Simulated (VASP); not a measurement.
NaH, 2 atoms in the cell. Symmetry: R3m, No. 160, trigonal system. The conventional cell has a = 3.451 Å, b = 3.451 Å, c = 8.452 Å, α = 90.00°, β = 90.00°, γ = 120.00°. Na (site symmetry 3m) is surrounded by 3 H at 2.27 Å. H (site symmetry 3m) is surrounded by 3 Na at 2.27 Å. 

```yaml
Program: VASP 6.6.1
Task: md scan
Functional: PBEsol
Potentials_or_basis: VASP PAW PBE potentials, release 64 (Na_pv, H)
Cutoff: 390 eV
k_mesh: 3 × 3 × 3
Occupations: gaussian, width 0.03 eV
Spin: no spin polarisation
Mode_name: optical mode at Gamma along [111]
Step_ang: 0.08
Start_ang: -0.32
Mode_mass_amu: 0.96566
Ladder: scan
Ladder_role: point
Ladder_axis: step (A)
Ladder_value: 0.08
Further_INCAR_settings: ALGO = Normal; EDIFF = 1e-07; ISYM = 0; IBRION = 0; POTIM = 1; NSW = 9
```

Potentials or basis: VASP PAW PBE potentials, release 64 (Na_pv, H).

Launch:

```bash
$ cat potpaw_PBE.64/Na_pv/POTCAR potpaw_PBE.64/H/POTCAR > POTCAR
$ mpirun -np 2 vasp_std > vasp.out
```

Hardware: 2 MPI ranks on Intel(R) Xeon(R) Platinum 8375C CPU @ 2.90GHz (Ice Lake), with other jobs on the host.

Question: Estimate the wall time of this run.

Answer: Wall time 6.4 s on 2 MPI ranks on Intel(R) Xeon(R) Platinum 8375C CPU @ 2.90GHz (Ice Lake), on a shared host, peak memory 0.13 GiB a rank. Counts: scf iterations 54, k points 14, ion steps 9.
